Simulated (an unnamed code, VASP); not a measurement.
# TaC in two plane-wave programs, part 2 of 2

Aim: how closely do two programs agree when they are given the same cell, functional and k mesh? The structure shown is the end of the unnamed-code relaxation below.

VASP 6.6.1 and the unnamed code.

So far. Step 3 (VASP: single point, LDA, pair 1): The run ends at a pressure of 33.10 GPa.

## (6) VASP: single point, LDA, pair 2 (continued)

Level of this step: LDA; plane waves and PAW (C, Ta_pv) (VASP).

Numbers of over 12 decimals in the logs are rounded to 6 here.

Parts of OUTCAR (step 6):

```text
  Total        4.5060068      4.5060068      0.2364972      0.0000000     -0.0000000      0.0000000
  in kB      353.7208936    353.7208936     18.5649995      0.0000000     -0.0000000      0.0000000
  external PRESSURE =     242.0022623 kB  Pullay stress =       0.0000000 kB

 POSITION                                       TOTAL-FORCE (eV/Angst)
 -----------------------------------------------------------------------------------
      2.14068      2.14068      2.22694        -0.000000      0.000000      0.000000
      0.00000      0.00000      0.00000         0.000000     -0.000000     -0.000000
 -----------------------------------------------------------------------------------
    total drift:                                0.000000      0.000000      0.000000

  FREE ENERGIE OF THE ION-ELECTRON SYSTEM (eV)
  ---------------------------------------------------
  free  energy   TOTEN  =       -24.1532068031 eV

  energy  without entropy=      -24.1524240060  energy(sigma->0) =      -24.15294587

[... 1 part as in an earlier step ...]

[... 2 further parts left out ...]
[key lines of the parts left out:]
E-fermi :   9.1451
```

The run ends at a pressure of 24.20 GPa.

## (7) Side by side

What differs besides the data sets and the points named for the pairs above, as far as they apply: the data sets hold 17 valence electrons in the unnamed code (on its PAW soft_1 files) and 15 in VASP. Total energies have different zeros and are not compared.

Both answers:

```
      quantity  unnamed  VASP  difference
pressure (GPa)   22.11  24.20       -2.09
```

## (8) the unnamed code: relaxation, LDA

This run makes the geometry at which the two programs are then compared. The cell compared in this pair holds 20.76 Å³, against 20.41 Å³ for the pair before.

The structure compared here is the end of the unnamed-code relaxation.

Input file input.yaml:

```yaml
crystal:
  lattice:
    - [0.0, 2.1627466905, 2.2124199745]
    - [2.1627466905, 0.0, 2.2124199745]
    - [2.1627466905, 2.1627466905, 0.0]
  atoms:
    - { symbol: C, position: [0.5, 0.5, 0.5] }
    - { symbol: Ta, position: [0.0, 0.0, 0.0] }
  conventional_axes: [[-1, 1, 1], [1, -1, 1], [1, 1, -1]]
kpoints:
  mp_grid: { grid: [16, 16, 16] }
hamiltonian:
  xc: lda
  pseudopotentials: { kind: paw, paw: { folder: soft_1 }, xc_functional: pbe }
scf:
  occupations: { method: methfessel_paxton, width: 0.2 }
output:
  forces: true
  stress: true
  eigenvalues: true
relax:
  adjacent_minimum: "off"
  f_tol: 0.001
  max_steps: 60
  cell: { stress_tol: 0.01, fix: [a, b, gamma] }
```

Run with:

```console
$ dft run input.yaml --threads 4 --pin off --max-ram 10240MiB --backend cpu --events-out ev --progress --plain --runs-dir out
```

The program printed:

```text
[...]
Crystal: 2 atoms, lattice volume = 20.697 Å³
Basis set: ecut = 420 eV, 411 PW (Γ)
Bands: 13, of which v1, the nominal top of the filled ones, is band 9 counted from 1 (8 counted from 0)
Symmetry: 16 space group operations
[...]
k-points: 349 of 4096
[...]
k-point 348: bands = [... 5 lower, 16.0489, 16.1975, 19.3486, 19.3486, 23.7955, 25.4083, 25.4083, 28.3094]
--- Relaxed structure (3 steps of the walk, 3 accepted, 1 SCFs on fresh bases) ---
[...]
cell:  # Å, volume = 20.7557 Å³
    - [0.0, 2.1627466905, 2.218691]
    - [2.1627466905, 0, 2.218691]
    - [2.1627466905, 2.1627466905, 0]
  atoms:
    - { symbol: C, position: [0.5, 0.5, 0.500000] }
    - { symbol: Ta, position: [0, 0, 0] }
[key lines of the parts left out:]
SCF converged after 5 iterations
Free energy (F): -9927.679502 eV
Fermi energy:    20.927476 eV
P = ⅓ Tr σ = 14.1044 GPa (141.044 kbar)
```

Elapsed: 8.1 s, on 4 threads of Intel Xeon at 2.70GHz, shared host; peak memory 0.44 GiB.

## (9) VASP: single point, LDA, pair 3

The same cell, functional (in two slightly different forms), mesh and smearing now go to VASP, with its own data sets.

Input file INCAR:

```
SYSTEM = TaC
PREC = Accurate
ENCUT = 600
EDIFF = 1E-06
NELM = 120
ISMEAR = 1
SIGMA = 0.2
LREAL = .FALSE.
ALGO = Normal
GGA = CA
NBANDS = 13
LASPH = .TRUE.
LORBIT = 11
LWAVE = .FALSE.
LCHARG = .FALSE.
ISIF = 2
GGA_COMPAT = .FALSE.
KPAR = 2
```

Input file POSCAR:

```
TaC
1.0
    0.0000000000      2.1627466905      2.2186913313
    2.1627466905      0.0000000000      2.2186913313
    2.1627466905      2.1627466905      0.0000000000
C Ta
1 1
Direct
    0.5000000000      0.5000000000      0.5000000000
    0.0000000000      0.0000000000      0.0000000000
```

Input file KPOINTS:

```
Automatic mesh
0
Gamma
16 16 16
0 0 0
```

The projector-augmented-wave data sets are C and Ta_pv (LDA family, release 64).

Run with:

```console
$ mpirun -np 2 vasp_std
```

The program printed:

```text
[... set-up lines as in an earlier step ...]
 entering main loop
       N       E                     dE             d eps       ncg     rms          rms(c)
DAV:   1     0.864868599208E+02    0.86487E+02   -0.86911E+03  9082   0.127E+03
DAV:   2    -0.247780804915E+02   -0.11126E+03   -0.10635E+03 10699   0.321E+02
DAV:   3    -0.277082467369E+02   -0.29302E+01   -0.28801E+01 11239   0.461E+01
DAV:   4    -0.277307709977E+02   -0.22524E-01   -0.22505E-01 10009   0.423E+00
[...]
DAV:  10    -0.242297364657E+02    0.20667E-04   -0.62835E-04 11010   0.305E-01    0.375E-02
DAV:  11    -0.242297023299E+02    0.34136E-04   -0.79642E-05 10944   0.783E-02    0.755E-03
DAV:  12    -0.242297026763E+02   -0.34646E-06   -0.56776E-06 10379   0.219E-02
   1 F= -.24229703E+02 E0= -.24230017E+02  d E =0.944386E-03
```

From OUTCAR (step 9):

```text
  Total        3.0043152      3.0043152      0.2359910      0.0000000      0.0000000     -0.0000000
  in kB      231.9091486    231.9091486     18.2166209      0.0000000      0.0000000     -0.0000000
  external PRESSURE =     160.6783060 kB  Pullay stress =       0.0000000 kB

 POSITION                                       TOTAL-FORCE (eV/Angst)
 -----------------------------------------------------------------------------------
      2.16275      2.16275      2.21869        -0.000000      0.000000      0.000000
      0.00000      0.00000      0.00000         0.000000     -0.000000     -0.000000
 -----------------------------------------------------------------------------------
    total drift:                                0.000000      0.000000      0.000000

  FREE ENERGIE OF THE ION-ELECTRON SYSTEM (eV)
  ---------------------------------------------------
  free  energy   TOTEN  =       -24.2297026763 eV

  energy  without entropy=      -24.2306470626  energy(sigma->0) =      -24.23001747

[... 1 part as in an earlier step ...]

[... 2 further parts left out ...]
[key lines of the parts left out:]
E-fermi :   8.9554
```

The run ends at a pressure of 16.07 GPa.

## (10) Comparison

What differs besides the data sets and the points named for the pairs above, as far as they apply: the data sets hold 17 valence electrons in the unnamed code (on its PAW soft_1 files) and 15 in VASP. Total energies have different zeros and are not compared.

The two programs side by side:

```
      quantity  unnamed  VASP  difference
pressure (GPa)   14.10  16.07       -1.96
```

## (11) Outcome

| Item | Value |
| --- | --- |
| difference in pressure (single point, LDA, pair 1) | -2.2 GPa |
| difference in pressure (single point, LDA, pair 2) | -2.1 GPa |
| difference in pressure (single point, LDA, pair 3) | -2.0 GPa |

In words: The difference in pressure is -2.2 GPa (single point, LDA, pair 1), beyond the 1 GPa picked in this series as the mark of a large difference. The data sets hold unlike numbers of valence electrons (17 in the unnamed code and 15 in VASP), so part of the differences may come from the potentials. What causes the difference of the single point, LDA, pair 1 pair stays open here. What causes the difference of the single point, LDA, pair 2 pair stays open here. What causes the difference of the single point, LDA, pair 3 pair stays open here. 5 further pairs of this series are not shown here. How closely two codes agree says nothing of how well the functional describes the real material.

[Lines on the potential files, build, host, timing and source positions are cut from VASP's logs without a mark.]

[Logs are printed without paths, hosts, clocks, repeated set-up lines and the standing remarks that a program may print on its own settings, such as how far it seeks lower states.]

[Hosts, paths, dates, database ids (printed as entryN), source tags and the programs' standing remarks are cut or masked in the printed files.]

[VASP runs that did not converge can be left out without a line of their own.]
